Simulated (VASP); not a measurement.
# AlInSb2 (P-4m2) in VASP: further runs

The runs below take AlInSb2 through single point, with r2SCAN.

Program: VASP 6.6.1. These are calculated values, not measurements. Logs are shortened: lines on timing, memory, paths and dates and some standing lists are left out, and cuts for length are marked.

**1. The cell of the first run**

The structure is tetragonal, space group P-4m2 (No. 115). Conventional cell: a = 4.439 Å, b = 4.439 Å, c = 6.539 Å, α = 90.00°, β = 90.00°, γ = 90.00°. Within 3.6 Å of Al (site symmetry -4m2) lie 4 Sb at 2.69 Å. In (site symmetry -4m2) has 4 Sb at 2.82 Å within 3.7 Å. Sb (site symmetry 2mm) has 2 Al at 2.69 Å and 2 In at 2.82 Å within 3.6 Å.

**2. Single point, r2SCAN (strain -0.015 along x and y, +0.030 along z)**

POSCAR reads:

```
AlInSb2
1.0
    4.4385730569      0.0000000000      0.0000000000
    0.0000000000      4.4385730569      0.0000000000
    0.0000000000      0.0000000000      6.5392876797
Al In Sb
1 1 2
Direct
    0.0000000000      0.0000000000      0.0000000000
    0.5000000000      0.5000000000      0.5000000000
    0.0000000000      0.5000000000      0.2333653700
    0.5000000000      0.0000000000      0.7666346300
```

INCAR.step1 reads:

```
  PREC = Accurate
  ENCUT = 520
  ISMEAR = 0
  SIGMA = 0.05
  LREAL = F
  LASPH = T
  NELM = 100
  NBANDS = 21
  GGA = PE
  ALGO = Normal
  EDIFF = 1E-4
  LWAVE = T
  LCHARG = F
```

INCAR.step2 reads:

```
  PREC = Accurate
  ENCUT = 520
  EDIFF = 1E-6
  ISMEAR = 0
  SIGMA = 0.05
  LREAL = F
  LASPH = T
  NELM = 100
  ALGO = Normal
  ISIF = 2
  LWAVE = F
  LCHARG = F
  METAGGA = R2SCAN
  LMIXTAU = T
  NBANDS = 21
  ISTART = 1
```

KPOINTS reads:

```
regular mesh
0
Gamma
  6 6 4
```

Potentials or basis: VASP PAW PBE potentials, release 64 (Al, In_d, Sb).

The run is started by

```
> cat potpaw_PBE.64/Al/POTCAR potpaw_PBE.64/In_d/POTCAR potpaw_PBE.64/Sb/POTCAR > POTCAR
> cp INCAR.step1 INCAR
> mpirun -np 1 vasp_std > vasp.out
> cp INCAR.step2 INCAR
> mpirun -np 1 vasp_std > vasp.out
```

OUTCAR:

```text
PREC = Accurate
   ENCUT = 520
   EDIFF = 1E-6
   ISMEAR = 0
   LREAL = F
   LASPH = T
   NELM = 100
   ISIF = 2
   METAGGA = R2SCAN
   ISTART = 1

 ion  position               nearest neighbor table
   1  0.000  0.000  0.000-   3 2.69   4 2.69   3 2.69   4 2.69
   2  0.500  0.500  0.500-   3 2.82   4 2.82   4 2.82   3 2.82
   3  0.000  0.500  0.233-   1 2.69   1 2.69   2 2.82   2 2.82
   4  0.500  0.000  0.767-   1 2.69   1 2.69   2 2.82   2 2.82

  LATTYP: Found a simple tetragonal cell.
 ALAT       =     4.4385730569
 C/A-ratio  =     1.4732860304

  Lattice vectors:

 A1 = (   4.4385730569,   0.0000000000,   0.0000000000)
 A2 = (   0.0000000000,   4.4385730569,   0.0000000000)
 A3 = (   0.0000000000,   0.0000000000,   6.5392876797)

Analysis of symmetry for initial positions (statically):
=====================================================================
 Subroutine PRICEL returns:
 Original cell was already a primitive cell.

 Routine SETGRP: Setting up the symmetry group for a
 simple tetragonal supercell.

 Subroutine GETGRP returns: Found  8 space group operations
 (whereof  8 operations were pure point group operations)
 out of a pool of 16 trial point group operations.

The static configuration has the point symmetry D_2d.

Analysis of symmetry for dynamics (positions and initial velocities):
=====================================================================
 Subroutine PRICEL returns:
 Original cell was already a primitive cell.

 Routine SETGRP: Setting up the symmetry group for a
 simple tetragonal supercell.

 Subroutine GETGRP returns: Found  8 space group operations
 (whereof  8 operations were pure point group operations)
 out of a pool of 16 trial point group operations.

The dynamic configuration has the point symmetry D_2d.

 Subroutine INISYM returns: Found  8 space group operations
 (whereof  8 operations are pure point group operations),
 and found     1 'primitive' translations

----------------------------------------------------------------------------------------

                                     Primitive cell

  volume of cell :     128.8301

  direct lattice vectors                    reciprocal lattice vectors
     4.438573057  0.000000000  0.000000000     0.225297632  0.000000000  0.000000000
     0.000000000  4.438573057  0.000000000     0.000000000  0.225297632  0.000000000
     0.000000000  0.000000000  6.539287680     0.000000000  0.000000000  0.152921855

  length of vectors
     4.438573057  4.438573057  6.539287680     0.225297632  0.225297632  0.152921855

  position of ions in fractional coordinates (direct lattice)
     0.000000000  0.000000000  0.000000000
     0.500000000  0.500000000  0.500000000
     0.000000000  0.500000000  0.233365370
     0.500000000  0.000000000  0.766634630

  ion indices of the primitive-cell ions
   primitive index   ion index
                 1           1
                 2           2
                 3           3
                 4           4

----------------------------------------------------------------------------------------

 KPOINTS: regular mesh

Automatic generation of k-mesh.
 Grid dimensions read from file:
 generate k-points for:    6    6    4

 Generating k-lattice:

  Cartesian coordinates                     Fractional coordinates (reciprocal lattice)
     0.037549605  0.000000000  0.000000000     0.166666667  0.000000000  0.000000000
     0.000000000  0.037549605  0.000000000     0.000000000  0.166666667  0.000000000
     0.000000000  0.000000000  0.038230464     0.000000000  0.000000000  0.250000000

  Length of vectors
     0.037549605  0.037549605  0.038230464

  Shift w.r.t. Gamma in fractional coordinates (k-lattice)
     0.000000000  0.000000000  0.000000000

 Subroutine IBZKPT returns following result:
 ===========================================

 Found     30 irreducible k-points:

 Following reciprocal coordinates:
            Coordinates               Weight
  0.000000  0.000000  0.000000      1.000000
  0.166667  0.000000  0.000000      4.000000
  0.333333  0.000000  0.000000      4.000000
  0.500000  0.000000  0.000000      2.000000
  0.166667  0.166667  0.000000      4.000000
  0.333333  0.166667  0.000000      8.000000
[... 16 lines left out ...]
  0.333333  0.000000  0.500000      4.000000
  0.500000  0.000000  0.500000      2.000000
 [... further k-points ...]
   k-points           NKPTS =     30   k-points in BZ     NKDIM =     30   number of bands    NBANDS=     21
   number of dos      NEDOS =    301   number of ions     NIONS =      4
   total plane-waves  NPLWV =  64800
   dimension x,y,z NGX =    36 NGY =   36 NGZ =   50
   dimension x,y,z NGXF=    72 NGYF=   72 NGZF=  100
   ions per type =               1   1   2
   NGX,Y,Z   is equivalent  to a cutoff of  13.48, 13.48, 12.71 a.u.
   NGXF,Y,Z  is equivalent  to a cutoff of  26.97, 26.97, 25.42 a.u.
 SYSTEM =  unknown system
   PREC   = accura    normal or accurate (medium, high low for compatibility)
   ISTART =      1    job   : 0-new  1-cont  2-samecut
   ICHARG =      0    charge: 1-file 2-atom 10-const
   ISPIN  =      1    spin polarized calculation?
   LNONCOLLINEAR =      F non collinear calculations
   LSORBIT =      F    spin-orbit coupling
   LASPH  =      T    aspherical Exc in radial PAW
   ENCUT  =  520.0 eV  38.22 Ry    6.18 a.u.   8.25  8.25 12.16*2*pi/ulx,y,z
   NELM   =    100;   NELMIN=  2; NELMDL=  0     # of ELM steps
   EDIFF  = 0.1E-05   stopping-criterion for ELM
   LREAL  =      F    real-space projection
   EDIFFG = 0.1E-04   stopping-criterion for IOM
   NSW    =      0    number of steps for IOM
   IBRION =     -1    ionic relax: 0-MD 1-quasi-New 2-CG
   NFREE  =      0    steps in history (QN), initial steepest desc. (CG)
   ISIF   =      2    stress and relaxation
   ISYM   =      2    0-nonsym 1-usesym 2-fastsym
   POTIM  = 0.5000    time-step for ionic-motion
   TEBEG  =    0.0;   TEEND  =   0.0 temperature during run
   PSTRESS=    0.0 pullay stress
   NELECT =      26.0000    total number of electrons
   NUPDOWN=      -1.0000    fix difference up-down
   EMIN   =  10.00;   EMAX   =-10.00  energy-range for DOS
   EFERMI =   0.00;   METHOD = LEGACY
   ISMEAR =     0;   SIGMA  =   0.05  broadening in eV -4-tet -1-fermi 0-gaus
   EFERMI_NEDOS =   21; number of points for ismear=-14 and -15
   IALGO  =     38    algorithm
   IMIX   =      4    mixing-type and parameters
     AMIX     =   0.40;   BMIX     =  1.00
     AMIX_MAG =   1.60;   BMIX_MAG =  1.00
  volume/ion in A,a.u.               =      32.21       217.35
  Fermi-wavevector in a.u.,A,eV,Ry     =   0.960270  1.814648 12.546194  0.922119
  Thomas-Fermi vector in A             =   2.089540
   LORBIT       =      0    0 simple, 1 ext, 2 COOP (PROOUT), +10 PAW based schemes
   METAGGA = R2SCAN    functional components
   LHFCALC =     F    Hartree Fock is set to
   AEXX    =    0.0000 exact exchange contribution
   IVDW    =     0    specifies the selected vdW correction
   LEPSILON=     F    determine dielectric tensor
   LRPA    =     F    only Hartree local field effects (RPA)
 non-spin polarized calculation
 Gauss-broadening in eV      SIGMA  =   0.05
  energy-cutoff  :      520.00
  volume of cell :      128.83
 maximum number of plane-waves:      3504
 NGX is ok and might be reduce to    36
   NGX = 17   NGY = 17   NGZ = 25

 number of electron      26.0000001 magnetization

 Free energy of the ion-electron system (eV)
  ---------------------------------------------------
  ext. energy  EPLUGINS =         0.00000000
  ---------------------------------------------------
  free energy    TOTEN  =       -81.65224088 eV

  energy without entropy =      -81.65224088  energy(sigma->0) =      -81.65224088

 E-fermi :   4.9104     XC(G=0):  -9.0733

 val. band max:        4.6602146026   @ k =   0.0000   0.0000   0.0000
 cond. band min:       5.5042374002   @ k =   0.5000   0.0000   0.5000
 fundamental gap:      0.8440227976
 Fermi energy:         4.9104274387

 k-point     1 :       0.0000    0.0000    0.0000
  band No.  band energies     occupation
      1     -10.4039      2.00000
      2     -10.3327      2.00000
      3     -10.3327      2.00000
      4     -10.2664      2.00000
      5     -10.2660      2.00000
      6      -6.4248      2.00000
[... 13 lines left out ...]
     20      11.1602      0.00000
     21      12.5843      0.00000

 k-point     2 :       0.1667    0.0000    0.0000
  band No.  band energies     occupation
      1     -10.3978      2.00000
      2     -10.3416      2.00000
      3     -10.3321      2.00000
      4     -10.2688      2.00000
      5     -10.2639      2.00000
      6      -6.2481      2.00000
[... 13 lines left out ...]
     20      11.7434      0.00000
     21      11.9760      0.00000

 k-point     3 :       0.3333    0.0000    0.0000
  band No.  band energies     occupation
      1     -10.3886      2.00000
      2     -10.3566      2.00000
      3     -10.3311      2.00000
      4     -10.2737      2.00000
      5     -10.2592      2.00000
      6      -5.7559      2.00000
[... 13 lines left out ...]
     20      10.6265      0.00000
     21      11.0089      0.00000

 k-point     4 :       0.5000    0.0000    0.0000
  band No.  band energies     occupation
      1     -10.3880      2.00000
      2     -10.3604      2.00000
      3     -10.3305      2.00000
      4     -10.2762      2.00000
      5     -10.2566      2.00000
      6      -5.1305      2.00000
[... 13 lines left out ...]
     20       9.8742      0.00000
     21      10.0028      0.00000

 k-point     5 :       0.1667    0.1667    0.0000
  band No.  band energies     occupation
      1     -10.3924      2.00000
      2     -10.3463      2.00000
      3     -10.3342      2.00000
      4     -10.2714      2.00000
      5     -10.2622      2.00000
      6      -6.0730      2.00000
[... 13 lines left out ...]
     20      10.8017      0.00000
     21      10.9199      0.00000
[... 382 lines left out ...]
     20      10.4524      0.00000
     21      10.4552      0.00000

 k-point    22 :       0.1667    0.0000    0.5000
  band No.  band energies     occupation
      1     -10.3993      2.00000
      2     -10.3420      2.00000
      3     -10.3324      2.00000
      4     -10.2688      2.00000
      5     -10.2629      2.00000
      6      -5.6131      2.00000
[... 13 lines left out ...]
     20       9.8262      0.00000
     21      10.0181      0.00000

 k-point    23 :       0.3333    0.0000    0.5000
  band No.  band energies     occupation
      1     -10.3903      2.00000
      2     -10.3569      2.00000
      3     -10.3313      2.00000
      4     -10.2737      2.00000
      5     -10.2583      2.00000
      6      -5.2730      2.00000
[... 13 lines left out ...]
     20      10.8984      0.00000
     21      11.4109      0.00000

 k-point    24 :       0.5000    0.0000    0.5000
  band No.  band energies     occupation
      1     -10.3898      2.00000
      2     -10.3606      2.00000
      3     -10.3307      2.00000
      4     -10.2761      2.00000
      5     -10.2557      2.00000
      6      -5.0585      2.00000
[... 13 lines left out ...]
     20      11.1493      0.00000
     21      11.4865      0.00000

 [... further k-points ...]
[... 5 lines left out ...]
  --------------------------------------------------------------------------------------
  -------------------------------------------------------------------------------------
  Total        0.4329008      0.4329008     -0.8980661      0.0000000      0.0000000      0.0000000
  in kB        5.3837116      5.3837116    -11.1686763      0.0000000      0.0000000      0.0000000
  external PRESSURE =      -0.1337510 kB  Pullay stress =       0.0000000 kB

 VOLUME and BASIS-vectors are now :
 -----------------------------------------------------------------------------
  energy-cutoff  :      520.00
  volume of cell :      128.83
      direct lattice vectors                 reciprocal lattice vectors
     4.438573057  0.000000000  0.000000000     0.225297632  0.000000000  0.000000000
     0.000000000  4.438573057  0.000000000     0.000000000  0.225297632  0.000000000
     0.000000000  0.000000000  6.539287680     0.000000000  0.000000000  0.152921855

 POSITION                                       TOTAL-FORCE (eV/Angst)
 -----------------------------------------------------------------------------------
      0.00000      0.00000      0.00000         0.000000      0.000000      0.000000
      2.21929      2.21929      3.26964        -0.000000      0.000000      0.000000
      0.00000      2.21929      1.52604         0.000000      0.000000      0.019173
      2.21929      0.00000      5.01324         0.000000      0.000000     -0.019173
 -----------------------------------------------------------------------------------
    total drift:                                0.000000      0.000000      0.000000

  FREE ENERGIE OF THE ION-ELECTRON SYSTEM (eV)
  ---------------------------------------------------
  free  energy   TOTEN  =       -81.6522408797 eV

  energy  without entropy=      -81.6522408797  energy(sigma->0) =      -81.65224088
```

Run time: 2.3 min. Hardware: 1 thread of Intel Xeon Platinum 8488C (Sapphire Rapids), shared host; peak memory 0.31 GiB.

Results:

```
Free energy            : -81.6522 eV
Pressure               : 0.0 GPa
Largest force          : 0.019 eV/Å
Band gap on the k mesh : 0.84 eV, indirect (the least direct gap lies 0.5 meV higher)
```

Forces in eV/Å, atoms in the order of the input:
```
Al   0.000  0.000  0.000
In   0.000  0.000  0.000
Sb   0.000  0.000  0.019
Sb   0.000  0.000 -0.019
```

Stress tensor (GPa, compression positive):
```
 0.54  0.00  0.00
 0.00  0.54  0.00
 0.00  0.00 -1.12
```

Levels at points of the mesh, in eV from the valence-band top:
| k point | band 11 | band 12 | band 13 | band 14 | band 15 | band 16 |
| --- | --- | --- | --- | --- | --- | --- |
| (0.00, 0.00, 0.00) | -0.36 | 0.00 | 0.00 | 0.84 | 1.69 | 1.73 |
| (0.50, 0.00, 0.00) | -2.87 | -1.28 | -0.72 | 2.36 | 2.92 | 4.61 |
| (0.50, 0.50, 0.00) | -2.41 | -2.41 | -2.30 | 0.93 | 1.40 | 1.40 |
| (0.00, 0.00, 0.50) | -1.70 | -1.14 | -1.14 | 1.75 | 2.07 | 2.97 |
| (0.50, 0.00, 0.50) | -1.25 | -1.18 | -0.64 | 0.84 | 1.26 | 3.52 |
| (0.50, 0.50, 0.50) | -3.01 | -2.83 | -2.83 | 3.68 | 3.98 | 3.98 |

Caveat: the cell differs from its parent crystal (strain -0.015 along x and y, +0.030 along z); the PAW data sets were made with another functional, which shifts forces and pressure a little; spin-orbit coupling is left out, which moves the levels of the heavy elements. A k mesh can miss the band edges.

**3. Single point, r2SCAN (strain +0.015 along x and y, -0.030 along z)**

POSCAR reads:

```
AlInSb2
1.0
    4.5737580231      0.0000000000      0.0000000000
    0.0000000000      4.5737580231      0.0000000000
    0.0000000000      0.0000000000      6.1583583003
Al In Sb
1 1 2
Direct
    0.0000000000      0.0000000000      0.0000000000
    0.5000000000      0.5000000000      0.5000000000
    0.0000000000      0.5000000000      0.2333653700
    0.5000000000      0.0000000000      0.7666346300
```

INCAR.step1 reads:

```
ALGO = Normal
EDIFF = 1E-4
ENCUT = 520
GGA = PE
ISMEAR = 0
LASPH = True
LCHARG = False
LREAL = False
LWAVE = True
NBANDS = 21
NELM = 100
PREC = Accurate
SIGMA = 0.05
```

INCAR.step2 reads:

```
ALGO = Normal
EDIFF = 1E-6
ENCUT = 520
ISIF = 2
ISMEAR = 0
ISTART = 1
LASPH = True
LCHARG = False
LMIXTAU = True
LREAL = False
LWAVE = False
METAGGA = R2SCAN
NBANDS = 21
NELM = 100
PREC = Accurate
SIGMA = 0.05
```

KPOINTS reads:

```
k-points
0
Gamma
  6 6 4
```

Potentials or basis: VASP PAW PBE potentials, release 64 (Al, In_d, Sb).

The run is started by

```
> cat potpaw_PBE.64/Al/POTCAR potpaw_PBE.64/In_d/POTCAR potpaw_PBE.64/Sb/POTCAR > POTCAR
> cp INCAR.step1 INCAR
> mpirun -np 1 vasp_std > vasp.out
> cp INCAR.step2 INCAR
> mpirun -np 1 vasp_std > vasp.out
```

It took 2.1 min on 1 thread of Intel Xeon Platinum 8488C (Sapphire Rapids), shared host; peak memory 0.3 GiB.

The run converged. Its results:

- Free energy: -81.6480 eV
- Pressure: 0.0 GPa
- Largest force: 0.049 eV/Å
- Band gap on the k mesh: 0.96 eV, direct

Forces in eV/Å, atoms in the order of the input:
```
Al   0.000  0.000  0.000
In   0.000  0.000  0.000
Sb   0.000  0.000 -0.049
Sb   0.000  0.000  0.049
```

Stress tensor (GPa, compression positive):
```
-0.59  0.00  0.00
 0.00 -0.59  0.00
 0.00  0.00  1.05
```

Levels at points of the mesh, in eV from the valence-band top:
```tsv
k point	band 10	band 11	band 12	band 13	band 14	band 15	band 16	band 17
(0.00, 0.00, 0.00)	-2.48	-0.03	-0.03	0.00	0.96	1.38	1.57	3.28
(0.50, 0.00, 0.00)	-2.75	-2.52	-1.48	-0.97	2.08	2.70	4.73	4.89
(0.50, 0.50, 0.00)	-2.25	-2.14	-2.14	-1.99	1.32	1.67	1.67	2.25
(0.00, 0.00, 0.50)	-1.84	-1.84	-1.28	-1.28	1.51	1.74	3.09	3.38
(0.50, 0.00, 0.50)	-1.44	-0.85	-0.85	-0.73	1.05	1.27	3.85	4.00
(0.50, 0.50, 0.50)	-3.05	-2.86	-2.72	-2.72	4.41	4.60	4.60	4.79
```

Caveat: the cell differs from its parent crystal (strain +0.015 along x and y, -0.030 along z); the PAW data sets were made with another functional, which shifts forces and pressure a little; spin-orbit coupling is left out, which moves the levels of the heavy elements. A k mesh can miss the band edges.
